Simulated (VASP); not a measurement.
# Aluminum: pressure against volume scale, fitted and tested on a withheld row

System: Aluminum, 1 Al in the cell, space group Fm-3m. From the study “A VASP study of Aluminum (PBEsol): structure first, properties next”.

Method: PBEsol; plane waves and PAW (Al) (VASP 6.6.1). Settings shared by all rows: PAW datasets (Al), PAW release PBE 64, 10×10×10 k-mesh, ENCUT 400 eV, ISMEAR 1, SIGMA 0.2 eV. The k-sampling is coarse for a metal, so the Fermi level, pressures and the shape of the cell carry errors. All values are for a static lattice at zero temperature.

Computed values, one withheld:

| volume scale | pressure (GPa) |
| --- | --- |
| 0.94 | 5.658 |
| 0.96 | 3.548 |
| 0.98 | 1.689 |
| 1 | 0.054 |
| 1.02 | ? |
| 1.04 | -2.677 |
| 1.06 | -3.822 |

What pressure should the row at volume scale = 1.02 hold? Fit a suitable law to the other rows.

**Law.** The bulk modulus is B = −dP/d ln V, and it changes with volume, so the pressure is fitted as a parabola in u = ln(V/1). In symbols, P = c0 + c1 u + c2 u², with pressure in GPa.

**Fit.** Least squares on 6 rows gives c0 = 0.04466, c1 = -77.924 and c2 = 203.194.

| volume scale | u | computed | fit | computed − fit |
| --- | --- | --- | --- | --- |
| 0.94 | -0.061875 | 5.658 | 5.6442 | 0.0138 |
| 0.96 | -0.040822 | 3.548 | 3.5643 | -0.0163 |
| 0.98 | -0.020203 | 1.689 | 1.7019 | -0.0129 |
| 1 | 0 | 0.054 | 0.0447 | 0.0093 |
| 1.04 | 0.039221 | -2.677 | -2.6990 | 0.0220 |
| 1.06 | 0.058269 | -3.822 | -3.8060 | -0.0160 |

At V = 1, where u = 0, the slope gives B = −dP/d ln V = 77.9 GPa. The fit crosses zero pressure at u = 5.7e-4, V = 1.001.

**Prediction.** At volume scale = 1.02, u = 0.019803, so the law predicts -1.4188 GPa. The computed value is -1.392 GPa, 0.0268 above the prediction (1.9 % of it). The row lies between fitted rows, so this is an interpolation. The miss is 1.7 times the rms residual of the fit, 0.0155.

Wall times in the study that this comes from, which may hold more runs than are used here (VASP, SCF, PBEsol, Al, 1 atom, k-mesh 10×10×10, cutoff 400 eV): 6 runs, 2.4 to 3.2 s each, on 2 MPI ranks of Intel Xeon Platinum 8259CL at 2.50GHz (Skylake/Cascade Lake), shared host.

[Hosts, paths, dates, database ids (printed as entryN), source tags and the programs' standing remarks are cut or masked in the printed files.]

[A measured line is paired with the nearest computed mode of its activity, which favours agreement.]

[In band tables of VASP the shares of atoms and orbitals are scaled to a sum of 1 inside the atoms' spheres.]
